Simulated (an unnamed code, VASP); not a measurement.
**HfO2: VASP beside the unnamed code**

One calculation is typed for both programs; each brings its own data sets. How far apart do they land? Of the first pair: The structure shown is the start of the unnamed-code relaxation below; VASP solves that cell, so the two are compared at the walk's first step.

Program: the unnamed code. Level of theory: plane waves, with VASP 6.6.1 beside it; LDA. Results are calculated unless marked as measured.

## Step 1: Starting point

It takes space group P4_2/nmc (No. 137, tetragonal). Conventional cell: a = 3.431 Å, b = 3.431 Å, c = 4.884 Å, α = 90.00°, β = 90.00°, γ = 90.00°. O has 4 Hf at 2.03 to 2.19 Å nearest. Hf has 8 O at 2.03 to 2.19 Å nearest. Farther neighbours and most contacts between anions are not listed.

## Step 2: unnamed code: relaxation, LDA

The unnamed code runs on its PAW soft_1 files.

The two programs are compared at the cell with which this relaxation starts, whose forces are those of its first step.

input.yaml reads:

```yaml
crystal:
  lattice:
    - [3.4306491086, 0.0, 0.0]
    - [0.0, 3.4306491086, 0.0]
    - [0.0, 0.0, 4.8835190006]
  atoms:
    - { symbol: O, position: [0.0, 0.5, 0.7220623687] }
    - { symbol: O, position: [0.5, 0.0, 0.7779376313] }
    - { symbol: O, position: [0.5, 0.0, 0.2779376313] }
    - { symbol: O, position: [0.0, 0.5, 0.2220623687] }
    - { symbol: Hf, position: [0.5, 0.5, 0.5] }
    - { symbol: Hf, position: [0.0, 0.0, 0.0] }
kpoints:
  mp_grid: { grid: [8, 8, 6] }
hamiltonian:
  xc: lda
  pseudopotentials: { kind: paw, paw: { folder: soft_1 }, xc_functional: pbe }
scf:
  occupations: { method: fixed }
output:
  forces: true
  stress: true
  eigenvalues: true
relax:
  adjacent_minimum: "off"
  f_tol: 0.001
  max_steps: 60
  cell: { stress_tol: 0.01, fix: [volume] }
```

Launch:

```bash
$ dft run input.yaml --threads 8 --pin off --max-ram 16384MiB --backend cpu --events-out ev --progress --plain --runs-dir out
```

Numbers of over 12 decimals in the logs are rounded to 6 here.

The log of the run:

```text
Engine: dft, aarch64-unknown-linux-gnu
Pseudopotentials: kind: paw
Pseudopotential: O, paw, valence charge 6, recommended cutoff 420 eV (normal), soft_1/O.paw
Pseudopotential: Hf, paw, valence charge 26, recommended cutoff 420 eV (normal), soft_1/Hf.paw
Functional definition: SPW92
  exchange = slater_x
  correlation = pw_c
Crystal: 6 atoms, lattice volume = 57.476 Å³
Basis set: ecut = 420 eV, 1101 PW (Γ)
Bands: 46, of which v1, the nominal top of the filled ones, is band 38 counted from 1 (37 counted from 0)
Symmetry: 16 space group operations
Space group: P42/nmc (ITA 137), of the structure as read, at distance tolerance 3.9e-5 Å
k-points: 60 of 384
Non-local potential: O, projectors of the file, l = 0: 2, l = 1: 2, l = 2: 1
Non-local potential: Hf, projectors of the file, l = 0: 3, l = 1: 2, l = 2: 2, l = 3: 3
PAW form: soft (Blöchl's): semilocal exchange-correlation on the pseudo side does not see the compensation charge
PAW frozen core: O, regenerated for the run's functional, and the local potential with it (the file was generated under x = pbe(κ = 0.804, μ = 0.219515), c = pbe(β = 0.066725))
PAW frozen core: Hf, regenerated for the run's functional, and the local potential with it (the file was generated under x = pbe(κ = 0.804, μ = 0.219515), c = pbe(β = 0.066725))
PAW one-centre angular grid: O, 110 points (default); XC on 64 Gauss nodes
PAW one-centre angular grid: Hf, 590 points (default); XC on 64 Gauss nodes
Initial density: superposition of atomic densities (chi_scale 0.1, normalization cell, long waves kept (reshape's long-wave potential 0.00 eV rms))
Initial wavefunctions: pseudopotential atomic-orbital guess
Functional: x = slater, c = lda
SCF iter   1: F=—  HF=-33188.368047 eV  |F-HF|=—  |Δ(HF+E_count)|=         —  Δρ=9.42e-2  dr2=4.09e0  ethr=3.10e-3  ⟨swp⟩=4.1  Hψ=7799  notcnv=0  defer=263
preconditioner: auto → Resta (q_TF=auto, 2.858 Å⁻¹)  ε∞=5.3  [insulator: Δε(μ)=3.874 eV  Ē_g=19.927 eV  n_scr=20 (ndim 8)  ℏωp=41.6 eV  f_vac=0.000  ε∞_Penn≈5.3]
SCF iter   2: F=—  HF=-33187.332832 eV  |F-HF|=—  |Δ(HF+E_count)|=    1.04e0  Δρ=4.65e-2  dr2=1.13e0  ethr=3.10e-3  ⟨swp⟩=2.0  Hψ=5610  notcnv=0  defer=252
SCF iter   3: F=—  HF=-33186.983160 eV  |F-HF|=—  |Δ(HF+E_count)|=   3.50e-1  Δρ=2.16e-2  dr2=2.66e-1  ethr=1.49e-3  ⟨swp⟩=2.0  Hψ=4370  notcnv=0  defer=348
SCF iter   4: F=—  HF=-33186.819470 eV  |F-HF|=—  |Δ(HF+E_count)|=   1.64e-1  Δρ=7.82e-3  dr2=2.84e-2  ethr=3.50e-4  ⟨swp⟩=2.2  Hψ=4970  notcnv=0  defer=352
SCF iter   5: F=—  HF=-33186.826463 eV  |F-HF|=—  |Δ(HF+E_count)|=   6.99e-3  Δρ=2.66e-3  dr2=3.29e-3  ethr=3.74e-5  ⟨swp⟩=2.0  Hψ=4937  notcnv=0  defer=359
SCF iter   6: F=—  HF=-33186.826803 eV  |F-HF|=—  |Δ(HF+E_count)|=   3.40e-4  Δρ=8.26e-4  dr2=2.69e-4  ethr=4.33e-6  ⟨swp⟩=2.0  Hψ=4446  notcnv=0  defer=360
SCF iter   7: F=—  HF=-33186.826904 eV  |F-HF|=—  |Δ(HF+E_count)|=   1.01e-4  Δρ=4.01e-4  dr2=5.98e-5  ethr=3.54e-7  ⟨swp⟩=2.0  Hψ=4813  notcnv=0  defer=252
SCF iter   8: F=—  HF=-33186.826912 eV  |F-HF|=—  |Δ(HF+E_count)|=   8.60e-6  Δρ=6.26e-5  dr2=1.06e-6  ethr=7.87e-8  ⟨swp⟩=2.9  Hψ=5973  notcnv=0  defer=239
SCF iter   9: F=-33186.826913 eV  HF=-33186.826913 eV  |F-HF|=1.57e-8  |Δ(HF+E_count)|=   2.71e-7  Δρ=6.60e-6  dr2=1.19e-8  ethr=1.32e-10  ⟨swp⟩=10.7  Hψ=16763  notcnv=0
SCF 1 converged in 9 iterations: F = -33186.826913 eV  dr2 = 1.19e-8
  greatest PAW one-centre occupation: 0.999 electrons in one spin orbital (limit 2), on the Hf atom at site 5 (counted from 0), in its partial waves of l = 3
relax step   1: F+E_penalty+E_count = -33186.82691269 eV  Δ(F+E_penalty+E_count) = +0.000e0 eV  max|allowed force component| = 7.266e-2 eV/Å  Δτ_max = 0.0000 Å  P = +31.125 GPa  Ω = 57.476 Å³  fix = [volume]  reactions: volume +31.125 GPa  (9 SCF iters, dr2 threshold 1.00e-7 eV, accepted)
[...]
relax step   3: F+E_penalty+E_count = -33186.83045072 eV  Δ(F+E_penalty+E_count) = -2.673e-3 eV  max|allowed force component| = 1.433e-3 eV/Å  Δτ_max = 0.0219 Å  P = +30.267 GPa  Ω = 57.476 Å³  energy of the carried Pulay correction = +4.789e-15 eV  fix = [volume]  reactions: volume +30.267 GPa  (6 SCF iters, dr2 threshold 2.55e-7 eV, accepted)
[...]
relax step   4: F+E_penalty+E_count = -33186.83053945 eV  Δ(F+E_penalty+E_count) = -8.872e-5 eV  max|allowed force component| = 1.301e-3 eV/Å  Δτ_max = 0.0022 Å  P = +30.186 GPa  Ω = 57.476 Å³  energy of the carried Pulay correction = -2.038e-16 eV  fix = [volume]  reactions: volume +30.186 GPa  (4 SCF iters, dr2 threshold 5.47e-7 eV, accepted)
[...]
relax step   5: F+E_penalty+E_count = -33186.83058114 eV  Δ(F+E_penalty+E_count) = -4.170e-5 eV  max|allowed force component| = 2.336e-4 eV/Å  Δτ_max = 0.0003 Å  P = +30.201 GPa  Ω = 57.476 Å³  energy of the carried Pulay correction = -5.094e-17 eV  fix = [volume]  reactions: volume +30.201 GPa  (3 SCF iters, dr2 threshold 2.03e-7 eV, accepted)
[...]
relax step   6: F+E_penalty+E_count = -33186.83053567 eV  Δ(F+E_penalty+E_count) = +4.547e-5 eV  max|allowed force component| = 3.229e-4 eV/Å  Δτ_max = 0.0000 Å  P = +30.209 GPa  Ω = 57.476 Å³  fix = [volume]  reactions: volume +30.209 GPa  stress off target by 8.68e-3 GPa on what of the cell is left free  SCF on the basis re-selected at this cell (its energy is not comparable with the rows above)  (6 SCF iters)
basis re-selected at this cell: Δ(F+E_penalty+E_count) = +4.547e-5 eV, ΔP = +0.008 GPa vs the last step (what re-selecting the basis moved, of the pressure what is left beyond the Pulay correction that the steps carried, after the strain that the cell walked since its last selection, with what the two solves' SCF thresholds leave and, on support functions, any second-order correction that the steps lacked; it is no m [...]
SCF converged after 6 iterations
Free energy (F): -33186.830536 eV
Harris-Foulkes:  -33186.830536 eV  (|F-HF|=0.00e0)
Internal energy: -33186.830536 eV  (E = F + TS)
E sigma→0 (E₀):  -33186.830536 eV
Fermi energy:    16.662583 eV
--- Per-component energies (eV) ---
  E_band       = 190.860474
  E_kinetic    = 1506.978923
  E_local      = -13255.020256  (includes V_loc(G=0)·N_el)
  E_nonlocal   = 379.132538
  E_hartree    = 6386.825324
  E_xc         = -817.048727
  E_vxc        = -880.854683  (∫ρ·V_xc dr)
  E_paw        = -15529.109499  (= ΣΔE_a)
  E_vpaw       = -333.030022  (= ΣTr[D̂ρ^β])
  E_aug_tail   = 0.003309  (compensation charges beyond the density's cutoff)
  E_ewald      = -11863.894010
  E_core_change = 5.301862  (= ΣΔE_core)
  E_smearing   = -0.000000  (= −TS)
  E_closure    = 0.000000  (closes the sum)
  Σ components = -33186.830536   (vs F -33186.830536, Δ=0.00e0)
--- Forces (eV/Å), atoms counted from 1 ---
  atom   1  O     -0.00000000     0.00000000     0.00032286
  atom   2  O      0.00000000     0.00000000    -0.00032286
  atom   3  O     -0.00000000     0.00000000    -0.00032286
  atom   4  O      0.00000000     0.00000000     0.00032286
  atom   5  Hf    -0.00000000     0.00000000    -0.00000000
  atom   6  Hf     0.00000000    -0.00000000     0.00000000
  max |Σ_I F_I| component: 8.67e-18 eV/Å
--- Stress (GPa, compression-positive) ---
       30.213720      -0.000000       0.000000
       -0.000000      30.213720       0.000000
        0.000000       0.000000      30.200704
  P = ⅓ Tr σ = 30.2094 GPa (302.094 kbar)
--- Band table (eV; the first three rows and the last of 60) ---
  k-point 0: bands = [... 34 lower, 16.2287, 16.2287, 16.2509, 16.5762, 20.8899, 20.9279, 21.3399, 22.9293, ... 4 higher]
  k-point 1: bands = [... 34 lower, 15.4612, 16.1343, 16.2508, 16.2508, 21.0350, 21.0656, 21.5817, 22.7561, ... 4 higher]
  k-point 2: bands = [... 34 lower, 15.8105, 15.8105, 16.2789, 16.2789, 21.3420, 21.5008, 21.9206, 22.3224, ... 4 higher]
  k-point 59: bands = [... 34 lower, 15.1094, 15.1094, 16.6062, 16.6062, 22.2596, 22.2596, 22.5461, 22.5461, ... 4 higher]
--- Relaxed structure (5 steps of the walk, 5 accepted, 1 SCFs on fresh bases) ---
  F+E_penalty+E_count = -33186.83053567 eV   max|allowed force component| = 3.229e-4 eV/Å   (the final SCF, on the basis selected at the relaxed cell)
  cell:  # Å, volume = 57.4759 Å³
    - [3.433437, 0, 0]
    - [0, 3.433437, 0]
    - [0, 0, 4.875591]
  atoms:
    - { symbol: O, position: [0, 0.5, 0.727560] }
    - { symbol: O, position: [0.5, 0.0, 0.772440] }
    - { symbol: O, position: [0.5, 0, 0.272440] }
    - { symbol: O, position: [0, 0.5, 0.227560] }
    - { symbol: Hf, position: [0.5, 0.5, 0.5] }
    - { symbol: Hf, position: [0, 0, 1.3505759300093105e-19] }
```

It took 7.8 s on 8 threads of Arm Neoverse V2, shared host; peak memory 0.51 GiB.

## Step 3: VASP: single point, LDA, start cell, pair 1

The same cell, functional (in two slightly different forms) and mesh now go to VASP, with its own data sets.

Lines of VASP's logs that name or quote its potential files are left out.

INCAR reads:

```
SYSTEM = HfO2
PREC = Accurate
ENCUT = 520
EDIFF = 1E-06
NELM = 120
ISMEAR = 0
SIGMA = 0.01
LREAL = .FALSE.
ALGO = Normal
GGA = CA
NBANDS = 28
LASPH = .TRUE.
LORBIT = 11
LWAVE = .FALSE.
LCHARG = .FALSE.
ISIF = 2
GGA_COMPAT = .FALSE.
EFERMI = MIDGAP
KPAR = 2
```

POSCAR reads:

```
HfO2
1.0
    3.4306490000      0.0000000000      0.0000000000
    0.0000000000      3.4306490000      0.0000000000
    0.0000000000      0.0000000000      4.8835190000
O Hf
4 2
Direct
    0.0000000000      0.5000001457      0.7220623079
    0.5000001457      0.0000000000      0.7779375897
    0.5000001457      0.0000000000      0.2779376921
    0.0000000000      0.5000001457      0.2220624103
    0.5000001457      0.5000001457      0.5000001024
    0.0000000000      0.0000000000      0.0000000000
```

KPOINTS reads:

```
Automatic mesh
0
Gamma
8 8 6
0 0 0
```

PAW data sets: O and Hf_pv (LDA family, release 64).

Launch:

```bash
$ mpirun -np 2 vasp_std
```

The log of the run:

```text
[banner, memory and clock lines left out]
running    2 mpi-ranks, on    1 nodes
 distrk:  each k-point on    1 cores,    2 groups
 distr:  one band on    1 cores,    1 groups

 POSCAR found type information on POSCAR O Hf
 POSCAR found :  2 types and       6 ions
 LDA part: xc-table for (Slater(with rela. corr.)+CA(PZ))
 , standard interpolation
 POSCAR, INCAR and KPOINTS ok, starting setup
 FFT: planning ... GRIDC
 FFT: planning ... GRID_SOFT
 FFT: planning ... GRID
 WAVECAR not read
 entering main loop
       N       E                     dE             d eps       ncg     rms          rms(c)
DAV:   1     0.252805826094E+03    0.25281E+03   -0.25879E+04  3360   0.160E+03
DAV:   2    -0.642203295150E+02   -0.31703E+03   -0.30975E+03  4192   0.391E+02
DAV:   3    -0.766062278051E+02   -0.12386E+02   -0.12349E+02  4008   0.722E+01
DAV:   4    -0.767134570267E+02   -0.10723E+00   -0.10718E+00  4256   0.733E+00
DAV:   5    -0.767142453741E+02   -0.78835E-03   -0.78829E-03  4068   0.608E-01    0.945E+01
DAV:   6    -0.661084217860E+02    0.10606E+02   -0.53139E+01  3688   0.424E+01    0.758E+01
DAV:   7    -0.658642907933E+02    0.24413E+00   -0.20473E+00  3996   0.102E+01    0.348E+01
DAV:   8    -0.658344861186E+02    0.29805E-01   -0.84087E-02  4088   0.229E+00    0.419E+00
DAV:   9    -0.658255212267E+02    0.89649E-02   -0.26685E-02  3776   0.122E+00    0.236E+00
DAV:  10    -0.658250236348E+02    0.49759E-03   -0.42914E-03  4192   0.422E-01    0.156E-01
DAV:  11    -0.658250210771E+02    0.25577E-05   -0.33915E-04  3876   0.113E-01    0.366E-02
DAV:  12    -0.658250233159E+02   -0.22388E-05   -0.91047E-06  4100   0.195E-02    0.643E-02
DAV:  13    -0.658250231285E+02    0.18736E-06   -0.45918E-07  2376   0.485E-03
   1 F= -.65825023E+02 E0= -.65825023E+02  d E =0.000000E+00
```

(Part 1 of 2 ends here.)

[Lines on the potential files, build, host, timing and source positions are cut from VASP's logs without a mark.]

[Logs are printed without paths, hosts, clocks, repeated set-up lines and the standing remarks that a program may print on its own settings, such as how far it seeks lower states.]

[Hosts, paths, dates, database ids (printed as entryN), source tags and the programs' standing remarks are cut or masked in the printed files.]

[VASP runs that did not converge can be left out without a line of their own.]
